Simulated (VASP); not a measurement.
# Cl-terminated Ge(111): relaxation, ionisation energy and affinity, part 3 of 3

Where do the bulk band edges lie against the vacuum outside Cl-terminated Ge(111)?

VASP 6.6.1, plane waves and PAW; the level of theory is named at each step.

So far. Step 4 (Band edges of the bulk): The run ends at a pressure of -0.19 GPa. Step 5 (Relaxing the slab): The run ended after 10 ionic steps, 0.023 eV below its first step, once the forces on the free atoms met EDIFFG = -0.03.

## 6. Vacuum level and density of states

Level of this step: PBE; plane waves and PAW (Ge, H, Cl) (VASP).

A static run writes the electrostatic potential without exchange and correlation (LVHAR), which is flat in the vacuum and gives the level to count from. The dipole correction cancels the field that unlike faces would set up across the vacuum.

INCAR

```
SYSTEM = Ge10HCl
PREC = Normal
ENCUT = 320
EDIFF = 1E-06
NELM = 120
ISMEAR = 0
SIGMA = 0.03
LREAL = .FALSE.
ALGO = Fast
GGA = PE
NBANDS = 36
LORBIT = 11
LWAVE = .FALSE.
LCHARG = .TRUE.
KPAR = 4
IDIPOL = 3
LDIPOL = .TRUE.
DIPOL = 0.5 0.5 0.493
LVHAR = .TRUE.
LVACPOTAV = .TRUE.
NEDOS = 1500
```

POSCAR

```
Ge10HCl
1.0
    4.0934265367      0.0000000000      0.0000000000
    2.0467132684      3.5450113693      0.0000000000
    0.0000000000      0.0000000000     33.9146422789
Ge H Cl
10 1 1
Direct
    0.3333333300      0.3333333300      0.2830745395
    0.6666666700      0.6666666700      0.3063304673
    0.6666666700      0.6666666700      0.3799167125
    0.0000000000      0.0000000000      0.4046672559
    0.0000000000      0.0000000000      0.4786689879
    0.3333333300      0.3333333300      0.5035419428
    0.3333333300      0.3333333300      0.5775240526
    0.6666666700      0.6666666700      0.6024193719
    0.6666666700      0.6666666700      0.6763006081
    0.0000000000      0.0000000000      0.6997112726
    0.3333333300      0.3333333300      0.2366615240
    0.0000000000      0.0000000000      0.7642001949
```

KPOINTS

```
Automatic mesh
0
Gamma
9 9 1
0 0 0
```

KPOINTS_OPT

```
Line mode
14
Line-mode
Reciprocal
  0.00000000   0.00000000   0.00000000 GAMMA
  0.00000000  -0.50000000   0.00000000 M

  0.00000000  -0.50000000   0.00000000 M
  0.33333333  -0.33333333   0.00000000 K

  0.33333333  -0.33333333   0.00000000 K
  0.00000000   0.00000000   0.00000000 GAMMA
```

The projector-augmented-wave data sets are Ge, H and Cl (PBE family, release 64).

The run is started by

```
$ mpirun -np 4 vasp_std
```

Log:

```text
[... set-up lines as in an earlier step ...]
 entering main loop
       N       E                     dE             d eps       ncg     rms          rms(c)
DAV:   1     0.211042120446E+03    0.21104E+03   -0.12415E+04   864   0.686E+02
DAV:   2    -0.252376351268E+02   -0.23628E+03   -0.22615E+03  1196   0.151E+02
DAV:   3    -0.508228170689E+02   -0.25585E+02   -0.25129E+02  1060   0.533E+01
DAV:   4    -0.516353481386E+02   -0.81253E+00   -0.80771E+00  1176   0.106E+01
DAV:   5    -0.516616260313E+02   -0.26278E-01   -0.26265E-01  1148   0.183E+00    0.847E+00
RMM:   6    -0.511072391943E+02    0.55439E+00   -0.44654E-01   954   0.209E+00    0.525E+00
RMM:   7    -0.509239239334E+02    0.18332E+00   -0.68393E-01   976   0.284E+00    0.803E-01
RMM:   8    -0.509292334204E+02   -0.53095E-02   -0.60316E-02  1057   0.101E+00    0.385E-01
RMM:   9    -0.509159278955E+02    0.13306E-01   -0.16784E-02  1079   0.484E-01    0.187E-01
RMM:  10    -0.509141069619E+02    0.18209E-02   -0.41222E-03  1039   0.230E-01    0.972E-02
RMM:  11    -0.509143875838E+02   -0.28062E-03   -0.17507E-03  1074   0.143E-01    0.429E-02
RMM:  12    -0.509144316420E+02   -0.44058E-04   -0.67079E-04  1095   0.906E-02    0.211E-02
RMM:  13    -0.509145653544E+02   -0.13371E-03   -0.18256E-04  1188   0.446E-02    0.102E-02
RMM:  14    -0.509146806967E+02   -0.11534E-03   -0.72895E-05  1060   0.278E-02    0.808E-03
RMM:  15    -0.509148145525E+02   -0.13386E-03   -0.44326E-05  1062   0.189E-02    0.479E-03
RMM:  16    -0.509148654682E+02   -0.50916E-04   -0.16671E-05   993   0.113E-02    0.280E-03
RMM:  17    -0.509149158683E+02   -0.50400E-04   -0.76542E-06   922   0.762E-03    0.170E-03
RMM:  18    -0.509149264003E+02   -0.10532E-04   -0.24136E-06   827   0.419E-03    0.150E-03
RMM:  19    -0.509149489816E+02   -0.22581E-04   -0.14238E-06   812   0.332E-03    0.695E-04
RMM:  20    -0.509149563445E+02   -0.73629E-05   -0.46534E-07   664   0.203E-03    0.552E-04
RMM:  21    -0.509149629599E+02   -0.66154E-05   -0.39643E-07   683   0.163E-03    0.416E-04
RMM:  22    -0.509149638451E+02   -0.88512E-06   -0.52482E-08   424   0.101E-03
 -----------------------------------------------------------------------------
|                                                                             |
|           W    W    AA    RRRRR   N    N  II  N    N   GGGG   !!!           |
|           W    W   A  A   R    R  NN   N  II  NN   N  G    G  !!!           |
|           W    W  A    A  R    R  N N  N  II  N N  N  G       !!!           |
|           W WW W  AAAAAA  RRRRR   N  N N  II  N  N N  G  GGG   !            |
|           WW  WW  A    A  R   R   N   NN  II  N   NN  G    G                |
|           W    W  A    A  R    R  N    N  II  N    N   GGGG   !!!           |
|                                                                             |
|     Did not find any points to average over, which means that no vacuum     |
|     field-free region was found. Please increase the size of  your cell     |
|     in the dimension of the dipole correction to obtain accurate            |
|     workfunction values.                                                    |
|                                                                             |
 -----------------------------------------------------------------------------

   1 F= -.50914964E+02 E0= -.50914702E+02  d E =-.524194E-03
 Start KPOINTS_OPT (optional k-point list driver)
k-point batch [1-12\42]
       N       E                     dE             ncg
DAV:   1    -0.226422823597E+03   -0.48419E+04      864
DAV:   2    -0.301725686291E+04   -0.27908E+04     1164
DAV:   3    -0.335208508008E+04   -0.33483E+03     1116
DAV:   4    -0.336390917844E+04   -0.11824E+02     1164
DAV:   5    -0.336433295222E+04   -0.42377E+00     1232
DAV:   6    -0.336434291685E+04   -0.99646E-02     1244
DAV:   7    -0.336434327690E+04   -0.36006E-03     1280
DAV:   8    -0.336434328461E+04   -0.77053E-05     1132
DAV:   9    -0.336434328482E+04   -0.20747E-06      808
[...]
k-point batch [37-42\42]
       N       E                     dE             ncg
DAV:   1     0.498558286675E+04   -0.64789E+03      432
DAV:   2     0.358593535234E+04   -0.13996E+04      600
DAV:   3     0.341592634941E+04   -0.17001E+03      568
DAV:   4     0.340877110723E+04   -0.71552E+01      588
DAV:   5     0.340851046148E+04   -0.26065E+00      656
DAV:   6     0.340850522878E+04   -0.52327E-02      588
DAV:   7     0.340850505343E+04   -0.17535E-03      672
DAV:   8     0.340850504801E+04   -0.54214E-05      592
DAV:   9     0.340850504780E+04   -0.20932E-06      432
```

Elapsed: 50 s, on 4 MPI ranks of AMD EPYC 7R43, shared host; peak memory 1.2 GiB; 3.3 min of CPU time.

OUTCAR, selected parts (step 6):

```text
   NELECT =      48.0000    total number of electrons

 dipolmoment           0.000000      0.000000      0.129342 electrons x Angstroem

 E-fermi :  -0.6740

 k-point     1 :       0.0000    0.0000    0.0000
  band No.  band energies     occupation
    ...
     21      -0.9516      2.00000
     22      -0.9516      2.00000
     23      -0.6977      1.73589
     24      -0.6776      1.13206
     25      -0.6776      1.13205
     26      -0.5654      0.00000
     27      -0.4242      0.00000
     28      -0.1619      0.00000
     29       0.0124      0.00000
     30       1.7040      0.00000
    ...

  Total        0.0274410      0.0274410     -0.8071116      0.0000000     -0.0000000     -0.0000000
  in kB        0.0893343      0.0893343     -2.6275580      0.0000000     -0.0000000     -0.0000000
  external PRESSURE =      -0.8162965 kB  Pullay stress =       0.0000000 kB

 POSITION                                       TOTAL-FORCE (eV/Angst)
 -----------------------------------------------------------------------------------
      2.04671      1.18167      9.60037        -0.000000      0.000000      0.005232
      4.09343      2.36334     10.38909        -0.000000     -0.000000      0.009814
      4.09343      2.36334     12.88474        -0.000000     -0.000000      0.018998
      0.00000      0.00000     13.72415        -0.000000     -0.000000      0.016773
      0.00000      0.00000     16.23389        -0.000000     -0.000000      0.007803
      2.04671      1.18167     17.07744        -0.000000     -0.000000     -0.015948
      2.04671      1.18167     19.58652         0.000000      0.000000     -0.023041
      4.09343      2.36334     20.43084        -0.000000     -0.000000     -0.018566
      4.09343      2.36334     22.93649        -0.000000     -0.000000      0.001090
      0.00000      0.00000     23.73046         0.000000     -0.000000     -0.006037
      2.04671      1.18167      8.02629        -0.000000     -0.000000      0.014097
      0.00000      0.00000     25.91758        -0.000000     -0.000000     -0.010216
 -----------------------------------------------------------------------------------
    total drift:                                0.000177      0.000102      0.000321

  FREE ENERGIE OF THE ION-ELECTRON SYSTEM (eV)
  ---------------------------------------------------
  free  energy   TOTEN  =       -50.9149638451 eV

  energy  without entropy=      -50.9144396515  energy(sigma->0) =      -50.91470175

 vacuum level on the upper side and lower side of the slab         5.302         3.688

[... 7 parts as in an earlier step ...]

[... 10 further parts left out ...]
```

Numbers from this step:

* electronic cycles: 22
* Fermi energy: -0.674 eV
* dipole moment: 0, 0, 0.1293 e·Å
* vacuum levels: 5.302, 3.688 eV
* work functions of the upper and lower face: 5.976, 4.362 eV

Electronic bands along the path, in eV, zero at the Fermi level; # counts the bands kept:

```
          point    #16    #17    #18    #19   #20   #21   #22   #23
              Γ  -0.28  -0.28  -0.02   0.00  0.00  0.11  0.25  0.51
0.46 of the way  -1.36  -1.08  -0.95  -0.66  0.93  1.39  1.55  1.67
              M  -1.97  -1.68  -1.54  -1.23  0.47  0.95  1.11  1.28
0.54 of the way  -2.44  -2.17  -1.96  -1.62  1.46  1.75  2.03  2.61
              K  -2.38  -2.32  -2.13  -1.89  1.73  1.93  2.01  2.58
0.46 of the way  -2.18  -1.77  -1.69  -1.02  1.91  1.98  2.09  2.65
              Γ  -0.28  -0.28  -0.02   0.00  0.00  0.11  0.25  0.51
```

Of the projections kept (Ge, H, Cl), the largest for each band there; the rest of the weight can lie on other orbitals:

```
point      #16      #17      #18      #19      #20      #21      #22      #23
    Γ  Ge 0.95  Ge 0.95  Ge 0.94  Ge 0.96  Ge 0.96  Ge 1.00  Ge 1.00  Ge 1.00
    M  Ge 0.88  Ge 0.88  Ge 0.87  Ge 0.80  Ge 0.93  Ge 1.00  Ge 0.98  Ge 0.94
    K  Ge 0.95  Ge 0.99  Ge 0.69  Ge 0.71  Ge 0.90  Ge 0.96  Ge 0.98  Ge 0.81
    Γ  Ge 0.95  Ge 0.95  Ge 0.94  Ge 0.96  Ge 0.96  Ge 1.00  Ge 1.00  Ge 1.00
```

The planar average of the electrostatic potential oscillates, so the rows of the table below give means over windows of 3.39 Å about each position, cut where the curve ends. Its maxima inside the range that stand out by 2 % of the span (Å: eV): 11.6: 2.12, 15.0: 2.16, 18.3: 2.18, 21.7: 2.12, 25.0: 2.93, 33.1: 5.98. Its minima: 9.9: -9.18, 13.3: -9.04, 16.6: -9.02, 20.0: -9.07, 23.3: -9.16, 25.9: -4.99.

Zero at the Fermi level. Planar average of the electrostatic potential against height; means over each step:

height (Å), planar average of the electrostatic potential (eV) and a bar from the least value:
```
     1.70       4.36 #########################
     5.08       4.36 #########################
     8.47      -0.39 #########
    11.86      -3.31 
    15.25      -3.17 
    18.64      -3.16 
    22.03      -3.27 
    25.42      -0.46 #########
    28.81       5.94 ##############################
    32.20       5.86 ##############################
```

Density of states in the PAW spheres, an atom over height of the layer and energy from the Fermi level.

Values in states/eV, 22 rows by 12 columns, each cell a mean:
```
0.00 0.02 0.02 0.03 0.02 0.03 0.03 0.03 0.03 0.03 0.03 0.01
0.00 0.02 0.01 0.03 0.02 0.03 0.03 0.04 0.04 0.03 0.03 0.01
0.00 0.04 0.03 0.05 0.06 0.02 0.03 0.04 0.03 0.06 0.06 0.02
0.01 0.13 0.15 0.12 0.16 0.16 0.16 0.18 0.13 0.25 0.18 0.15
0.02 0.17 0.21 0.23 0.25 0.29 0.29 0.26 0.23 0.28 0.18 0.24
0.04 0.27 0.33 0.35 0.33 0.36 0.38 0.33 0.37 0.47 0.26 0.59
0.05 0.36 0.47 0.44 0.40 0.45 0.38 0.37 0.51 0.43 0.20 0.83
0.05 0.35 0.43 0.43 0.37 0.27 0.30 0.39 0.37 0.19 0.11 1.00
0.08 0.34 0.37 0.46 0.44 0.37 0.40 0.43 0.37 0.24 0.31 1.66
0.10 0.37 0.33 0.33 0.36 0.39 0.37 0.30 0.30 0.34 0.39 1.47
0.10 0.28 0.21 0.17 0.21 0.30 0.31 0.34 0.31 0.26 0.31 0.77
0.29 0.58 0.37 0.17 0.17 0.19 0.17 0.10 0.10 0.24 0.35 0.47
0.15 0.21 0.11 0.11 0.11 0.07 0.07 0.11 0.12 0.25 0.50 1.00
0.02 0.02 0.02 0.06 0.06 0.02 0.02 0.06 0.06 0.02 0.02 0.04
0.01 0.02 0.02 0.09 0.09 0.09 0.09 0.08 0.08 0.02 0.02 0.03
0.04 0.06 0.07 0.12 0.12 0.10 0.10 0.11 0.11 0.09 0.08 0.11
0.02 0.04 0.05 0.06 0.05 0.08 0.09 0.05 0.05 0.07 0.06 0.07
0.03 0.10 0.13 0.15 0.15 0.20 0.20 0.15 0.15 0.15 0.13 0.08
0.05 0.15 0.20 0.18 0.18 0.13 0.12 0.21 0.21 0.21 0.19 0.11
0.06 0.25 0.36 0.34 0.33 0.35 0.35 0.32 0.33 0.32 0.25 0.10
0.04 0.22 0.37 0.29 0.25 0.27 0.28 0.24 0.28 0.32 0.23 0.06
0.03 0.16 0.21 0.10 0.24 0.18 0.14 0.24 0.10 0.15 0.19 0.05
```
Columns: height of the layer (Å) from 8 to 25.9 (not evenly spaced); rows upwards: energy from the Fermi level (eV) from -7.9 to 0.5.

Electrostatic potential energy in the ca plane at fractional y = 0.000, with atoms of Ge and Cl within 0.2 Å of it. With pseudopotentials it is smooth inside the atoms' cores, unlike the true potential.

Values in eV, 6 rows by 16 columns, each cell a mean:
```
  4   4   4   4   4   4   4   3   3   2   3   1 -19 -20  -9 -21
  4   4   4   4   4   4   4   3   1   0   2   1  -4  -4   0  -7
  4   4   4   4   4   4   4   3  -1  -3   0   0  -1   2   2   1
  4   4   4   4   4   4   4   3  -1  -2   1   0  -1   1   2   0
  4   4   4   4   4   4   4   3   2   1   2   1  -9 -10  -2 -14
  4   4   4   4   4   4   4   3   3   3   3   1 -19 -18 -11 -16
```
Columns run along c (16.0 Å, from fractional 0.02 to 0.50 of the cell; values clipped at the 3rd and 97th percentile), rows up along a (4.1 Å). Atoms in or near the plane, at fractional coordinates: Ge at (0.40, 0.00), Ge at (0.48, 0.00).

Valence density in the ca plane at fractional y = 0.000, with atoms of Ge and Cl within 0.2 Å of it. It is the smooth field of the valence electrons, not physical close to the nuclei.

Ten steps, logarithmic in the rise over the least value, from '0' (0.0 e/Å³) to '9' (1.6 e/Å³), each cell a mean:
```
66543333333333345664577999996432222222222222
66543333444333345676666899975322222222222222
65543344554443445666655677754322222222222222
65544455666544445665544445443222222222222222
55544456676554455555433333332222222222222222
55544456776654455555433333332222222222222222
55544456666544445565443344433222222222222222
65544445555444445666554566643322222222222222
66543334444433345677666788865322222222222222
66543333333333345666667899986432222222222222
66543333333333346650578997996432222222222222
```
Columns run along c (16.0 Å, from fractional 0.50 to 0.97 of the cell), rows up along a (4.1 Å). Atoms in or near the plane, at fractional coordinates: Ge at (0.70, 0.00), Cl at (0.76, 0.00).

The map of layer states is cut here 0.5 eV above the Fermi level, so it leaves out the states above that.

The vacuum level lies 5.98 eV above the Fermi level at the upper face; the two faces differ by 1.61 eV, the step that the slab's dipole of 0.129 e·Å makes.

VASP counts the dipole in electrons times Å, so a positive number points the physical dipole along −c.

The program found no field-free point at its default tolerance, but its printed level agrees with the flat part of the planar average.

On this mesh the fine structure of the density of states is sampling noise, and high empty states may be cut by the number of bands.

## 7. Lining up bulk and slab

This step: band edges against the vacuum, PBE; plane waves and PAW (VASP 6.6.1).

No new run; the numbers come from the runs before.

This step gave:

* ionisation energy: 5.948 eV
* offset spread: 0.008800 eV
* bulk gap: 0 eV
* slab gap: 0 eV

The averaged core potentials of the four middle atoms lie -3.822 eV from those of the bulk run. The Fermi level of the gapless bulk (3.176 eV), moved by that offset, is taken from the upper vacuum level (5.302 eV).

## 8. Outcome

```
ionisation energy : 5.95 eV
```

What this shows: The bulk Fermi level lies 5.95 eV below the vacuum of Cl-terminated Ge(111); the bulk gap is closed at this level, so no affinity is given. The offsets of the four middle atoms spread by 0.01 eV; a shift common to all four would not show in it. One thickness was run. Semilocal band edges put the valence top too high and the gap too small. Spin-orbit coupling, left out here, would raise the valence top further.

Computed beside measured:

| quantity | measured | PBE |
| --- | --- | --- |
| lattice constant a (Å) | 5.658 | 5.789 (+2.3 %) |

Measured values from pmc:9151678 (2022).

**Verdict.** The lattice constant a is off by +2.3 %: a clear miss. The grades are ours: good and fair within 0.7 and 1.5 % for the lattice constant a. For lattice constants the calculation has a static lattice, without zero-point motion or thermal expansion. As a rule both would widen the computed cell, so the excess over experiment is if anything larger than shown.

[Lines on the potential files, build, host, timing and source positions are cut from VASP's logs without a mark.]

[Logs are printed without paths, hosts, clocks, repeated set-up lines and the standing remarks that a program may print on its own settings, such as how far it seeks lower states.]

[Hosts, paths, dates, database ids (printed as entryN), source tags and the programs' standing remarks are cut or masked in the printed files.]

[Runs that stopped without an error message from VASP are left out.]

[In band tables of VASP the shares of atoms and orbitals are scaled to a sum of 1 inside the atoms' spheres.]
